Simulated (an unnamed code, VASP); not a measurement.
# Cross-check of C (Diamond) between VASP and the unnamed code

One calculation is typed for both programs; each brings its own data sets. How far apart do they land? The structure shown is the end of the unnamed-code relaxation below.

Main program and level: unnamed code; plane waves, with VASP 6.6.1 beside it; PBE.

## (1) The starting structure

Symmetry: I4_1/amd, No. 141, tetragonal system. Conventional cell: a = 2.601 Å, b = 2.601 Å, c = 3.547 Å, α = 90.00°, β = 90.00°, γ = 90.00°. C has 4 C at 1.57 Å nearest.

## (2) the unnamed code: relaxation, PBE

The unnamed code runs on its PAW soft_1 files.

This run makes the geometry at which the two programs are then compared.

File input.yaml:

```yaml
crystal:
  lattice:
    - [0.0, 1.8393890066, 1.7775584384]
    - [1.8393890066, 0.0, 1.7775584384]
    - [1.8393890066, 1.8393890066, 0.0]
  atoms:
    - { symbol: C, position: [0.5, 0.5, 0.5] }
    - { symbol: C, position: [0.75, 0.75, 0.75] }
  conventional_axes: [[-1, 1, 1], [1, -1, 1], [1, 1, -1]]
kpoints:
  mp_grid: { grid: [12, 12, 12] }
hamiltonian:
  xc: pbe
  pseudopotentials: { kind: paw, paw: { folder: soft_1 } }
scf:
  occupations: { method: fixed }
output:
  forces: true
  stress: true
  eigenvalues: true
relax:
  adjacent_minimum: "off"
  f_tol: 0.001
  max_steps: 60
  cell: { stress_tol: 0.01, fix: [a, b, gamma] }
```

On the command line:

```console
$ dft run input.yaml --threads 4 --pin off --max-ram 10240MiB --backend cpu --events-out ev --progress --plain --runs-dir out
```

Numbers of over 12 decimals in the logs are rounded to 6 here.

The log of the run:

```text
Engine: dft, aarch64-unknown-linux-gnu
Pseudopotentials: kind: paw
Pseudopotential: C, paw, valence charge 4, recommended cutoff 420 eV (normal), soft_1/C.paw
Functional definition: PBE
  parameter kappa = 0.804
  parameter beta = 0.066725
  exchange = pbe_x(kappa = kappa, mu = beta*pi^2/3)
  correlation = pbe_c(beta = beta)
Crystal: 2 atoms, lattice volume = 12.028 Å³
Basis set: ecut = 420 eV, 257 PW (Γ), exchange–correlation on 36×36×36 points (8 copies of the dense FFT grid, shifted against one another)
Bands: 8, of which v1, the nominal top of the filled ones, is band 4 counted from 1 (3 counted from 0)
Symmetry: 16 space group operations
Space group: I41/amd (ITA 141), of the structure as read, at distance tolerance 2.3e-5 Å
k-points: 163 of 1728
Non-local potential: C, projectors of the file, l = 0: 2, l = 1: 2, l = 2: 1
PAW form: soft (Blöchl's): semilocal exchange-correlation on the pseudo side does not see the compensation charge
PAW one-centre angular grid: C, 110 points (default); XC on 64 Gauss nodes
Initial density: superposition of atomic densities (chi_scale 0.1, normalization cell)
Initial wavefunctions: pseudopotential atomic-orbital guess
Functional: x = pbe(κ = 0.804, μ = 0.219515), c = pbe(β = 0.066725)
SCF iter   1: F=—  HF=-502.005275 eV  |F-HF|=—  |Δ(HF+E_count)|=         —  Δρ=1.25e-1  dr2=1.34e0  ethr=3.10e-3  ⟨swp⟩=3.9  Hψ=7453  notcnv=0  defer=290
preconditioner: auto → none  [insulator: Δε(μ)=3.766 eV  Ē_g=18.739 eV  n_scr=0 (ndim 8)  ℏωp=30.3 eV  f_vac=0.000  ε∞_Penn≈3.6]
SCF iter   2: F=—  HF=-501.587542 eV  |F-HF|=—  |Δ(HF+E_count)|=   4.18e-1  Δρ=5.12e-2  dr2=1.94e-1  ethr=3.10e-3  ⟨swp⟩=2.9  Hψ=3555  notcnv=0  defer=266
SCF iter   3: F=—  HF=-501.545130 eV  |F-HF|=—  |Δ(HF+E_count)|=   4.24e-2  Δρ=5.60e-3  dr2=1.25e-3  ethr=2.42e-3  ⟨swp⟩=3.0  Hψ=2304  notcnv=0  defer=304
SCF iter   4: F=—  HF=-501.545579 eV  |F-HF|=—  |Δ(HF+E_count)|=   4.49e-4  Δρ=2.39e-4  dr2=2.73e-6  ethr=1.56e-5  ⟨swp⟩=2.9  Hψ=1992  notcnv=0  defer=323
SCF iter   5: F=—  HF=-501.545580 eV  |F-HF|=—  |Δ(HF+E_count)|=   1.47e-6  Δρ=3.56e-5  dr2=3.75e-8  ethr=1.25e-9  ⟨swp⟩=6.9  Hψ=7136  notcnv=0
SCF iter   6: F=-501.545581 eV  HF=-501.545581 eV  |F-HF|=1.38e-10  |Δ(HF+E_count)|=   8.46e-8  Δρ=3.83e-6  dr2=6.48e-10  ethr=4.69e-10  ⟨swp⟩=2.5  Hψ=5248  notcnv=0
SCF 1 converged in 6 iterations: F = -501.545581 eV  dr2 = 6.48e-10
  greatest PAW one-centre occupation: 0.638 electrons in one spin orbital (limit 2), on the C atom at site 1 (counted from 0), in its partial waves of l = 0
relax step   1: F+E_penalty+E_count = -501.54558055 eV  Δ(F+E_penalty+E_count) = +0.000e0 eV  max|allowed force component| = 0.000e0 eV/Å  Δτ_max = 0.0000 Å  P = -21.256 GPa  Ω = 12.028 Å³  fix = [a, b, gamma]  reactions: a -30.846, b -30.846 GPa  (6 SCF iters, dr2 threshold 1.00e-7 eV, accepted)
[...]
relax step   2: F+E_penalty+E_count = -501.54585393 eV  Δ(F+E_penalty+E_count) = -2.734e-4 eV  max|allowed force component| = 0.000e0 eV/Å  Δτ_max = 0.0000 Å  P = -20.444 GPa  Ω = 12.001 Å³  energy of the carried Pulay correction = +9.875e-5 eV  fix = [a, b, gamma]  reactions: a -30.669, b -30.669 GPa  (3 SCF iters, dr2 threshold 2.00e-7 eV, accepted)
[...]
relax step   3: F+E_penalty+E_count = -501.54575866 eV  Δ(F+E_penalty+E_count) = +9.527e-5 eV  max|allowed force component| = 0.000e0 eV/Å  Δτ_max = 0.0000 Å  P = -20.460 GPa  Ω = 12.001 Å³  fix = [a, b, gamma]  reactions: a -30.680, b -30.680 GPa  stress off target by 2.16e-2 GPa on what of the cell is left free  SCF on the basis re-selected at this cell (its energy is not comparable with the rows above)  (4 SCF iters)
[...]
relax step   4: F+E_penalty+E_count = -501.54575970 eV  Δ(F+E_penalty+E_count) = -1.041e-6 eV  max|allowed force component| = 2.776e-17 eV/Å  Δτ_max = 0.0000 Å  P = -20.452 GPa  Ω = 12.001 Å³  energy of the carried Pulay correction = +1.022e-6 eV  fix = [a, b, gamma]  reactions: a -30.678, b -30.678 GPa  (2 SCF iters, dr2 threshold 1.16e-9 eV, accepted)
[...]
relax step   5: F+E_penalty+E_count = -501.54575851 eV  Δ(F+E_penalty+E_count) = +1.185e-6 eV  max|allowed force component| = 2.776e-17 eV/Å  Δτ_max = 0.0000 Å  P = -20.452 GPa  Ω = 12.001 Å³  fix = [a, b, gamma]  reactions: a -30.678, b -30.678 GPa  stress off target by 1.32e-4 GPa on what of the cell is left free  SCF on the basis re-selected at this cell (its energy is not comparable with the rows above)  (3 SCF iters)
basis re-selected at this cell: Δ(F+E_penalty+E_count) = +1.185e-6 eV, ΔP = +0.000 GPa vs the last step (what re-selecting the basis moved, of the pressure what is left beyond the Pulay correction that the steps carried, after the strain that the cell walked since its last selection, with what the two solves' SCF thresholds leave and, on support functions, any second-order correction that the steps lacked; it is no m [...]
SCF converged after 3 iterations
Free energy (F): -501.545759 eV
Harris-Foulkes:  -501.545759 eV  (|F-HF|=7.39e-13)
Internal energy: -501.545759 eV  (E = F + TS)
E sigma→0 (E₀):  -501.545759 eV
Fermi energy:    12.689110 eV
--- Per-component energies (eV) ---
  E_band       = 29.720180
  E_kinetic    = 175.991705
  E_local      = -114.609994  (includes V_loc(G=0)·N_el)
  E_nonlocal   = 45.440206
  E_hartree    = 27.222040
  E_xc         = -94.450632
  E_vxc        = -116.573278  (∫ρ·V_xc dr)
  E_paw        = -199.580678  (= ΣΔE_a)
  E_vpaw       = -14.972576  (= ΣTr[D̂ρ^β])
  E_aug_tail   = 0.000039  (compensation charges beyond the density's cutoff)
  E_ewald      = -341.558444
  E_smearing   = -0.000000  (= −TS)
  E_closure    = 0.000000  (closes the sum)
  Σ components = -501.545759   (vs F -501.545759, Δ=0.00e0)
--- Forces (eV/Å), atoms counted from 1 ---
  atom   1  C      0.00000000    -0.00000000     0.00000000
  atom   2  C     -0.00000000    -0.00000000     0.00000000
  max |Σ_I F_I| component: 1.73e-17 eV/Å
--- Stress (GPa, compression-positive) ---
      -30.678087       0.000000       0.000000
        0.000000     -30.678087       0.000000
        0.000000       0.000000      -0.000132
  P = ⅓ Tr σ = -20.4521 GPa (-204.521 kbar)
--- Band table (eV; the first three rows and the last of 163) ---
  k-point 0: bands = ["-8.3920", "12.1809", "12.1809", "12.6891", "17.5085", "17.9478", "17.9478", "24.3244"]
  k-point 1: bands = ["-8.2068", "11.1420", "11.8705", "12.2645", "17.9326", "18.3326", "18.5689", "24.5325"]
  k-point 2: bands = ["-7.6539", "8.7446", "11.1839", "11.5979", "18.7619", "19.1623", "19.5663", "25.1441"]
  k-point 162: bands = ["0.3302", "0.3302", "6.0460", "6.0460", "16.4640", "16.4640", "28.4090", "28.4090"]
--- Relaxed structure (3 steps of the walk, 3 accepted, 2 SCFs on fresh bases) ---
  F+E_penalty+E_count = -501.54575851 eV   max|allowed force component| = 2.776e-17 eV/Å   (the final SCF, on the basis selected at the relaxed cell)
  cell:  # Å, volume = 12.0010 Å³
    - [0.0, 1.8393890066, 1.773535]
    - [1.8393890066, 0.0, 1.773535]
    - [1.8393890066, 1.8393890066, 0.0]
  atoms:
    - { symbol: C, position: [0.500000, 0.500000, 0.5] }
    - { symbol: C, position: [0.75, 0.75, 0.750000] }
```

Run time: 1.7 s. Hardware: 4 threads of Arm Neoverse V2, shared host; peak memory 0.27 GiB.

## (3) VASP: single point, PBE, pair 1

The same cell, functional and mesh now go to VASP, with its own data sets.

Lines of VASP's logs that name or quote its potential files are left out.

File INCAR:

```
SYSTEM = C
PREC = Accurate
ENCUT = 600
EDIFF = 1E-06
NELM = 120
ISMEAR = 0
SIGMA = 0.01
LREAL = .FALSE.
ALGO = Normal
GGA = PE
NBANDS = 10
LORBIT = 11
LWAVE = .FALSE.
LCHARG = .FALSE.
ISIF = 2
LASPH = .TRUE.
GGA_COMPAT = .FALSE.
EFERMI = MIDGAP
```

File POSCAR:

```
C
1.0
    0.0000000000      1.8393890066      1.7735349291
    1.8393890066      0.0000000000      1.7735349291
    1.8393890066      1.8393890066      0.0000000000
C
2
Direct
    0.5000000000      0.5000000000      0.5000000000
    0.7500000000      0.7500000000      0.7500000000
```

File KPOINTS:

```
Automatic mesh
0
Gamma
12 12 12
0 0 0
```

The projector-augmented-wave data sets are C (PBE family, release 64).

On the command line:

```console
$ mpirun -np 1 vasp_std
```

The log of the run:

```text
[banner, memory and clock lines left out]
running    1 mpi-ranks, on    1 nodes
 distrk:  each k-point on    1 cores,    1 groups
 distr:  one band on    1 cores,    1 groups

 POSCAR found type information on POSCAR C
 POSCAR found :  1 types and       2 ions
 LDA part: xc-table for (Slater+PW92), standard interpolation
 POSCAR, INCAR and KPOINTS ok, starting setup
 FFT: planning ... GRIDC
 FFT: planning ... GRID_SOFT
 FFT: planning ... GRID
 WAVECAR not read
 entering main loop
       N       E                     dE             d eps       ncg     rms          rms(c)
DAV:   1     0.362752512534E+01    0.36275E+01   -0.51587E+03  3324   0.856E+02
DAV:   2    -0.182196921795E+02   -0.21847E+02   -0.20994E+02  4466   0.136E+02
DAV:   3    -0.186547696788E+02   -0.43508E+00   -0.43395E+00  3830   0.160E+01
DAV:   4    -0.186557234937E+02   -0.95381E-03   -0.95375E-03  3548   0.880E-01
DAV:   5    -0.186557247735E+02   -0.12798E-05   -0.12798E-05  3686   0.324E-02    0.513E+00
DAV:   6    -0.182564508720E+02    0.39927E+00   -0.22297E-01  3402   0.350E+00    0.306E+00
DAV:   7    -0.181218937718E+02    0.13456E+00   -0.27472E-01  3558   0.394E+00    0.663E-01
DAV:   8    -0.181234861749E+02   -0.15924E-02   -0.69313E-03  3424   0.664E-01    0.414E-02
DAV:   9    -0.181235255875E+02   -0.39413E-04   -0.63895E-05  3976   0.683E-02    0.224E-02
DAV:  10    -0.181235456407E+02   -0.20053E-04   -0.16622E-05  3460   0.384E-02    0.467E-03
DAV:  11    -0.181235456374E+02    0.32362E-08   -0.19466E-07  2734   0.433E-03
   1 F= -.18123546E+02 E0= -.18123546E+02  d E =0.000000E+00
```

From OUTCAR (step 3):

```text
ion  position               nearest neighbor table
   1  0.500  0.500  0.500-   2 1.57   2 1.57   2 1.57   2 1.57
   2  0.750  0.750  0.750-   1 1.57   1 1.57   1 1.57   1 1.57

  LATTYP: Found a body centered tetragonal cell.
 ALAT       =     2.6012888796
 C/A-ratio  =     1.3635816791

 Subroutine GETGRP returns: Found 16 space group operations
 (whereof  8 operations were pure point group operations)

The static configuration has the point symmetry D_2d.
 The point group associated with its full space group is D_4h.

 Found    163 irreducible k-points:

   k-points           NKPTS =    163   k-points in BZ     NKDIM =    163   number of bands    NBANDS=     10

   dimension x,y,z NGX =    20 NGY =   20 NGZ =   24
   dimension x,y,z NGXF=    40 NGYF=   40 NGZF=   48

   ENCUT  =  600.0 eV  44.10 Ry    6.64 a.u.   5.10  5.10  5.20*2*pi/ulx,y,z

   NELECT =       8.0000    total number of electrons

 k-points in reciprocal lattice and weights: Automatic mesh
   0.00000000  0.00000000  0.00000000       0.001
   0.08333333  0.00000000  0.00000000       0.005
   0.16666667  0.00000000  0.00000000       0.005
   0.25000000  0.00000000  0.00000000       0.005
   0.33333333  0.00000000  0.00000000       0.005
   0.41666667  0.00000000  0.00000000       0.005
   0.50000000  0.00000000  0.00000000       0.002
   0.08333333  0.08333333  0.00000000       0.001
   0.16666667  0.08333333  0.00000000       0.005
[...]
-0.33333333  0.16666667  0.50000000       0.002
  -0.25000000  0.25000000  0.50000000       0.001

 average (electrostatic) potential at core
       1 -46.1947       2 -46.1947

 E-fermi :  10.8460

 k-point     1 :       0.0000    0.0000    0.0000
  band No.  band energies     occupation
      1     -11.8018      2.00000
      2       8.7632      2.00000
      3       8.7632      2.00000
      4       9.2703      2.00000
      5      14.0868      0.00000
      6      14.5264      0.00000
      7      14.5264      0.00000
      8      20.9752      0.00000
      9      27.5367      0.00000
    ...

 k-point     2 :       0.0833    0.0000    0.0000
  band No.  band energies     occupation
      1     -11.6167      2.00000
      2       7.7233      2.00000
      3       8.4527      2.00000
      4       8.8461      2.00000
      5      14.5117      0.00000
      6      14.9118      0.00000
      7      15.1491      0.00000
      8      21.1810      0.00000
      9      27.8504      0.00000
    ...

 k-point     3 :       0.1667    0.0000    0.0000
  band No.  band energies     occupation
      1     -11.0641      2.00000
      2       5.3259      2.00000
      3       7.7663      2.00000
      4       8.1799      2.00000
      5      15.3426      0.00000
      6      15.7423      0.00000
      7      16.1516      0.00000
      8      21.7848      0.00000
      9      28.5011      0.00000
    ...

  Total       -2.3093094     -2.3093094     -0.0092026      0.0000000     -0.0000000      0.0000000
  in kB     -308.3016079   -308.3016079     -1.2285779      0.0000000     -0.0000000      0.0000000
  external PRESSURE =    -205.9439313 kB  Pullay stress =       0.0000000 kB

  energy-cutoff  :      600.00
  volume of cell :       12.00
      direct lattice vectors                 reciprocal lattice vectors
     0.000000000  1.839389007  1.773534929    -0.271829395  0.271829395  0.281922838
     1.839389007  0.000000000  1.773534929     0.271829395 -0.271829395  0.281922838
     1.839389007  1.839389007  0.000000000     0.271829395  0.271829395 -0.281922838

 POSITION                                       TOTAL-FORCE (eV/Angst)
 -----------------------------------------------------------------------------------
      1.83939      1.83939      1.77353         0.000000      0.000000      0.000000
      2.75908      2.75908      2.66030        -0.000000     -0.000000     -0.000000
 -----------------------------------------------------------------------------------
    total drift:                                0.000000     -0.000000      0.000000

  FREE ENERGIE OF THE ION-ELECTRON SYSTEM (eV)
  ---------------------------------------------------
  free  energy   TOTEN  =       -18.1235456374 eV

  energy  without entropy=      -18.1235456374  energy(sigma->0) =      -18.12354564

 total charge
# of ion       s       p       d       tot
------------------------------------------
    1        0.819   1.690   0.000   2.509
    2        0.819   1.690   0.000   2.509
--------------------------------------------------
tot          1.638   3.380   0.000   5.018

[... 3 further parts left out ...]
```

The run ends at a pressure of -20.59 GPa.

## (4) Comparison

Known differences besides the potentials themselves: fixed occupations in the unnamed code, narrow Gaussian smearing in VASP; the cutoff is 420 eV in the unnamed code and 600 eV in VASP; the unnamed code's pressure holds a Pulay correction, VASP's none. Total energies have different zeros and are not compared.

Both answers:

| quantity | unnamed code | VASP | difference |
| --- | --- | --- | --- |
| pressure (GPa) | -20.45 | -20.59 | +0.14 |
| gap on the k mesh (eV) | 3.159 | 3.151 | +0.007 |

A gap on the mesh is an upper bound, since the band edges may lie between its points.

## (5) the unnamed code: relaxation, PBE

This run makes the geometry at which the two programs are then compared. The cell compared in this pair holds 10.60 Å³, against 12.00 Å³ for the pair before.

The structure compared here is the end of the unnamed-code relaxation.

input.yaml, as its differences from that of step 2:

```diff
@@ -2,5 +2,5 @@
   lattice:
-    - [0.0, 1.8393890066, 1.7775584384]
-    - [1.8393890066, 0.0, 1.7775584384]
-    - [1.8393890066, 1.8393890066, 0.0]
+    - [0.0, 1.7143819867, 1.798885673]
+    - [1.7143819867, 0.0, 1.798885673]
+    - [1.7143819867, 1.7143819867, 0.0]
   atoms:
```

On the command line:

```console
$ dft run input.yaml --threads 4 --pin off --max-ram 10240MiB --backend cpu --events-out ev --progress --plain --runs-dir out
```

The log of the run:

```text
[...]
Crystal: 2 atoms, lattice volume = 10.574 Å³
Basis set: ecut = 420 eV, 199 PW (Γ), exchange–correlation on 36×36×36 points (8 copies of the dense FFT grid, shifted against one another)
Bands: 8, of which v1, the nominal top of the filled ones, is band 4 counted from 1 (3 counted from 0)
Symmetry: 16 space group operations
[...]
k-points: 163 of 1728
[...]
P = ⅓ Tr σ = 35.4971 GPa (354.971 kbar)
--- Band table (eV; the first three rows and the last of 163) ---
[...]
--- Relaxed structure (4 steps of the walk, 4 accepted, 2 SCFs on fresh bases) ---
[...]
cell:  # Å, volume = 10.6011 Å³
    - [0, 1.7143819867, 1.803453]
    - [1.7143819867, 0, 1.803453]
    - [1.7143819867, 1.7143819867, 0]
  atoms:
    - { symbol: C, position: [0.5, 0.5, 0.500000] }
    - { symbol: C, position: [0.750000, 0.750000, 0.750000] }
[key lines of the parts left out:]
SCF converged after 3 iterations
Free energy (F): -501.473627 eV
Fermi energy:    14.892350 eV
```

Elapsed: 1.8 s, on 4 threads of Arm Neoverse V2, shared host; peak memory 0.26 GiB.

## (6) VASP: single point, PBE, pair 2

The same cell, functional and mesh now go to VASP, with its own data sets.

INCAR is that of step 3.

File POSCAR:

```
C
1.0
    0.0000000000      1.7143819867      1.8034530512
    1.7143819867      0.0000000000      1.8034530512
    1.7143819867      1.7143819867      0.0000000000
C
2
Direct
    0.5000000000      0.5000000000      0.5000000000
    0.7500000000      0.7500000000      0.7500000000
```

KPOINTS is that of step 3.

On the command line:

```console
$ mpirun -np 1 vasp_std
```

The log of the run:

```text
[... set-up lines as in an earlier step ...]
 entering main loop
       N       E                     dE             d eps       ncg     rms          rms(c)
DAV:   1     0.201357019640E+01    0.20136E+01   -0.52884E+03  3388   0.866E+02
DAV:   2    -0.184425490732E+02   -0.20456E+02   -0.19597E+02  4470   0.136E+02
DAV:   3    -0.188165044524E+02   -0.37396E+00   -0.37300E+00  3880   0.148E+01
DAV:   4    -0.188171855517E+02   -0.68110E-03   -0.68106E-03  3500   0.730E-01
[...]
DAV:   9    -0.180452170639E+02   -0.24976E-04   -0.64985E-05  3914   0.691E-02    0.246E-02
DAV:  10    -0.180452366151E+02   -0.19551E-04   -0.14329E-05  3452   0.375E-02    0.497E-03
DAV:  11    -0.180452366742E+02   -0.59069E-07   -0.18033E-07  2702   0.439E-03
   1 F= -.18045237E+02 E0= -.18045237E+02  d E =0.000000E+00
```

(Continued in part 2 of 2.)

[Lines on the potential files, build, host, timing and source positions are cut from VASP's logs without a mark.]

[Logs are printed without paths, hosts, clocks, repeated set-up lines and the standing remarks that a program may print on its own settings, such as how far it seeks lower states.]

[Hosts, paths, dates, database ids (printed as entryN), source tags and the programs' standing remarks are cut or masked in the printed files.]

[VASP runs that did not converge can be left out without a line of their own.]
